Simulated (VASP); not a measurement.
# MnHg (Pm-3m) in VASP: further runs, part 2 of 2

VASP 6.6.1.

## Step 3: Single point, LDA, collinear spin, typed start

Contents of INCAR:

```
SYSTEM = MnHg
PREC = Accurate
ENCUT = 520
EDIFF = 1E-6
ISMEAR = -1
SIGMA = 0.1
LREAL = .FALSE.
LASPH = .TRUE.
NELM = 150
ALGO = Normal
ISIF = 2
LWAVE = .FALSE.
LCHARG = .FALSE.
ISPIN = 2
MAGMOM = 4.384 0
LORBIT = 11
NUPDOWN = 4.384
LMAXMIX = 4
NBANDS = 24
```

Contents of KPOINTS:

```
Automatic mesh
0
G
  8 8 8
  0 0 0
```

Contents of POSCAR:

```
MnHg
1.0
    3.3150000000      0.0000000000      0.0000000000
    0.0000000000      3.3150000000      0.0000000000
    0.0000000000      0.0000000000      3.3150000000
Mn Hg
1 1
Direct
    0.5000000000      0.5000000000      0.5000000000
    0.0000000000      0.0000000000      0.0000000000
```

Potentials or basis: VASP PAW LDA potentials, release 64 (Mn_pv, Hg).

Launch:

```bash
cat potpaw_LDA.64/Mn_pv/POTCAR potpaw_LDA.64/Hg/POTCAR > POTCAR
mpirun -np 1 vasp_std > vasp.out
```

OUTCAR:

```text
SYSTEM = MnHg
   PREC = Accurate
   ENCUT = 520
   EDIFF = 1E-6
   ISMEAR = -1
   LREAL = .FALSE.
   LASPH = .TRUE.
   NELM = 150
   ISIF = 2
   ISPIN = 2
   LORBIT = 11
   NUPDOWN = 4.384

 ion  position               nearest neighbor table
   1  0.500  0.500  0.500-   2 2.87   2 2.87   2 2.87   2 2.87   2 2.87   2 2.87   2 2.87   2 2.87

   2  0.000  0.000  0.000-   1 2.87   1 2.87   1 2.87   1 2.87   1 2.87   1 2.87   1 2.87   1 2.87

  LATTYP: Found a simple cubic cell.
 ALAT       =     3.3150000000

  Lattice vectors:

 A1 = (   3.3150000000,   0.0000000000,   0.0000000000)
 A2 = (   0.0000000000,   3.3150000000,   0.0000000000)
 A3 = (   0.0000000000,   0.0000000000,   3.3150000000)

Analysis of symmetry for initial positions (statically):
=====================================================================
 Subroutine PRICEL returns:
 Original cell was already a primitive cell.

 Routine SETGRP: Setting up the symmetry group for a
 simple cubic supercell.

 Subroutine GETGRP returns: Found 48 space group operations
[... 9 lines left out ...]

 Routine SETGRP: Setting up the symmetry group for a
 simple cubic supercell.

 Subroutine GETGRP returns: Found 48 space group operations
 (whereof 48 operations were pure point group operations)
 out of a pool of 48 trial point group operations.

The dynamic configuration has the point symmetry O_h .

Analysis of structural, dynamic, and magnetic symmetry:
=====================================================================
 Subroutine PRICEL returns:
 Original cell was already a primitive cell.

 Routine SETGRP: Setting up the symmetry group for a
 simple cubic supercell.

 Subroutine GETGRP returns: Found 48 space group operations
 (whereof 48 operations were pure point group operations)
 out of a pool of 48 trial point group operations.

The overall configuration has the point symmetry O_h .

 Subroutine INISYM returns: Found 48 space group operations
[... 5 lines left out ...]
                                     Primitive cell

  volume of cell :      36.4293

  direct lattice vectors                    reciprocal lattice vectors
     3.315000000  0.000000000  0.000000000     0.301659125  0.000000000  0.000000000
     0.000000000  3.315000000  0.000000000     0.000000000  0.301659125  0.000000000
     0.000000000  0.000000000  3.315000000     0.000000000  0.000000000  0.301659125

  length of vectors
     3.315000000  3.315000000  3.315000000     0.301659125  0.301659125  0.301659125

  position of ions in fractional coordinates (direct lattice)
     0.500000000  0.500000000  0.500000000
     0.000000000  0.000000000  0.000000000

  ion indices of the primitive-cell ions
   primitive index   ion index
                 1           1
                 2           2

----------------------------------------------------------------------------------------

 KPOINTS: Automatic mesh

Automatic generation of k-mesh.
 Grid dimensions read from file:
 generate k-points for:    8    8    8

 Generating k-lattice:

  Cartesian coordinates                     Fractional coordinates (reciprocal lattice)
     0.037707391  0.000000000  0.000000000     0.125000000  0.000000000  0.000000000
     0.000000000  0.037707391  0.000000000     0.000000000  0.125000000  0.000000000
     0.000000000  0.000000000  0.037707391     0.000000000  0.000000000  0.125000000

  Length of vectors
     0.037707391  0.037707391  0.037707391

[... 42 lines left out ...]
   NGXF,Y,Z  is equivalent  to a cutoff of  28.08, 28.08, 28.08 a.u.
 SYSTEM =  MnHg
   PREC   = accura    normal or accurate (medium, high low for compatibility)
   ISTART =      0    job   : 0-new  1-cont  2-samecut
   ICHARG =      2    charge: 1-file 2-atom 10-const
   ISPIN  =      2    spin polarized calculation?
   LNONCOLLINEAR =      F non collinear calculations
   LSORBIT =      F    spin-orbit coupling
   LASPH  =      T    aspherical Exc in radial PAW
   ENCUT  =  520.0 eV  38.22 Ry    6.18 a.u.   6.16  6.16  6.16*2*pi/ulx,y,z
   NELM   =    150;   NELMIN=  2; NELMDL= -5     # of ELM steps
   EDIFF  = 0.1E-05   stopping-criterion for ELM
   LREAL  =      F    real-space projection
   EDIFFG = 0.1E-04   stopping-criterion for IOM
   NSW    =      0    number of steps for IOM
   IBRION =     -1    ionic relax: 0-MD 1-quasi-New 2-CG
   NFREE  =      0    steps in history (QN), initial steepest desc. (CG)
   ISIF   =      2    stress and relaxation
   ISYM   =      2    0-nonsym 1-usesym 2-fastsym
   POTIM  = 0.5000    time-step for ionic-motion
   TEBEG  =    0.0;   TEEND  =   0.0 temperature during run
   PSTRESS=    0.0 pullay stress
   NELECT =      25.0000    total number of electrons
   NUPDOWN=       4.3840    fix difference up-down
   EMIN   =  10.00;   EMAX   =-10.00  energy-range for DOS
   EFERMI =   0.00;   METHOD = LEGACY
   ISMEAR =    -1;   SIGMA  =   0.10  broadening in eV -4-tet -1-fermi 0-gaus
   EFERMI_NEDOS =   21; number of points for ismear=-14 and -15
   IALGO  =     38    algorithm
   IMIX   =      4    mixing-type and parameters
     AMIX     =   0.40;   BMIX     =  1.00
     AMIX_MAG =   1.60;   BMIX_MAG =  1.00
  volume/ion in A,a.u.               =      18.21       122.92
  Fermi-wavevector in a.u.,A,eV,Ry     =   1.444014  2.728790 28.370534  2.085175
  Thomas-Fermi vector in A             =   2.562356
   LORBIT       =     11    0 simple, 1 ext, 2 COOP (PROOUT), +10 PAW based schemes
   GGA     = CA    functional components
   LHFCALC =     F    Hartree Fock is set to
   AEXX    =    0.0000 exact exchange contribution
   IVDW    =     0    specifies the selected vdW correction
   LEPSILON=     F    determine dielectric tensor
   LRPA    =     F    only Hartree local field effects (RPA)
 spin polarized calculation
  energy-cutoff  :      520.00
  volume of cell :       36.43
 maximum number of plane-waves:       992
 NGX is ok and might be reduce to    28
   NGX = 13   NGY = 13   NGZ = 13

 number of electron      25.0000011 magnetization       4.3840005

 Free energy of the ion-electron system (eV)
  ---------------------------------------------------
  ext. energy  EPLUGINS =         0.00000000
  ---------------------------------------------------
  free energy    TOTEN  =        -9.74921921 eV

  energy without entropy =       -9.70668297  energy(sigma->0) =       -9.72795109

 E-fermi :   4.9435     XC(G=0): -11.9866

 val. band max:        6.0204024830   @ k =   0.5000   0.5000   0.2500
 cond. band min:       4.9645042301   @ k =   0.3750   0.2500   0.2500
 fundamental gap:     -1.0558982529
 Fermi energy:         6.0812376258

 spin component 1

 k-point     1 :       0.0000    0.0000    0.0000
  band No.  band energies     occupation
      1     -44.4872      1.00000
      2     -44.4872      1.00000
      3     -44.4872      1.00000
      4      -4.4448      1.00000
      5      -2.9352      1.00000
      6      -2.9352      1.00000
[... 637 lines left out ...]
     23      23.1047      0.00000
     24      25.5825      0.00000

 [... further k-points ...]

 spin component 2

 k-point     1 :       0.0000    0.0000    0.0000
  band No.  band energies     occupation
      1     -40.6020      1.00000
      2     -40.6020      1.00000
      3     -40.6020      1.00000
      4      -4.0033      1.00000
      5      -2.8102      1.00000
      6      -2.8102      1.00000
[... 637 lines left out ...]
     23      23.8707      0.00000
     24      26.5372      0.00000

 [... further k-points ...]
[... 5 lines left out ...]
  --------------------------------------------------------------------------------------
  -------------------------------------------------------------------------------------
  Total       -1.0099380     -1.0099380     -1.0099380     -0.0000000     -0.0000000      0.0000000
  in kB      -44.4175603    -44.4175603    -44.4175603     -0.0000000     -0.0000000      0.0000000
  external PRESSURE =     -44.4175603 kB  Pullay stress =       0.0000000 kB

 VOLUME and BASIS-vectors are now :
 -----------------------------------------------------------------------------
  energy-cutoff  :      520.00
  volume of cell :       36.43
      direct lattice vectors                 reciprocal lattice vectors
     3.315000000  0.000000000  0.000000000     0.301659125  0.000000000  0.000000000
     0.000000000  3.315000000  0.000000000     0.000000000  0.301659125  0.000000000
     0.000000000  0.000000000  3.315000000     0.000000000  0.000000000  0.301659125

 POSITION                                       TOTAL-FORCE (eV/Angst)
 -----------------------------------------------------------------------------------
      1.65750      1.65750      1.65750         0.000000      0.000000      0.000000
      0.00000      0.00000      0.00000         0.000000      0.000000      0.000000
 -----------------------------------------------------------------------------------
    total drift:                                0.000000      0.000000      0.000000

  FREE ENERGIE OF THE ION-ELECTRON SYSTEM (eV)
  ---------------------------------------------------
  free  energy   TOTEN  =        -9.7492192077 eV

  energy  without entropy=       -9.7066829730  energy(sigma->0) =       -9.72795109

 total charge

# of ion       s       p       d       tot
------------------------------------------
    1        0.265   6.182   4.955  11.402
    2        0.848   0.512   9.247  10.607
--------------------------------------------------
tot          1.113   6.694  14.202  22.009

 magnetization (x)

# of ion       s       p       d       tot
------------------------------------------
    1        0.035   0.035   3.925   3.995
    2        0.001   0.006   0.068   0.075
--------------------------------------------------
tot          0.036   0.041   3.994   4.070
```

stdout:

```text
POSCAR found type information on POSCAR MnHg
 POSCAR found :  2 types and       2 ions
 scaLAPACK will be used
 LDA part: xc-table for (Slater(with rela. corr.)+CA(PZ))
 , standard interpolation
 POSCAR, INCAR and KPOINTS ok, starting setup
 FFT: planning ... GRIDC
 FFT: planning ... GRID_SOFT
 FFT: planning ... GRID
 WAVECAR not read
 entering main loop
```

Run time: 44 s. Hardware: 1 thread of Intel Xeon Platinum 8375C at 2.90GHz (Ice Lake), shared host; peak memory 0.18 GiB.

What came out:

* Free energy: -9.7492 eV
* Pressure: -4.4 GPa
* Net moment: 4.38 μB per cell
* Site moments: Mn +4.00; Hg +0.07 μB
* Valence electrons inside the program's atomic spheres: Mn 11.40; Hg 10.61

Caveat: the total moment is fixed, so each spin has its own Fermi level.
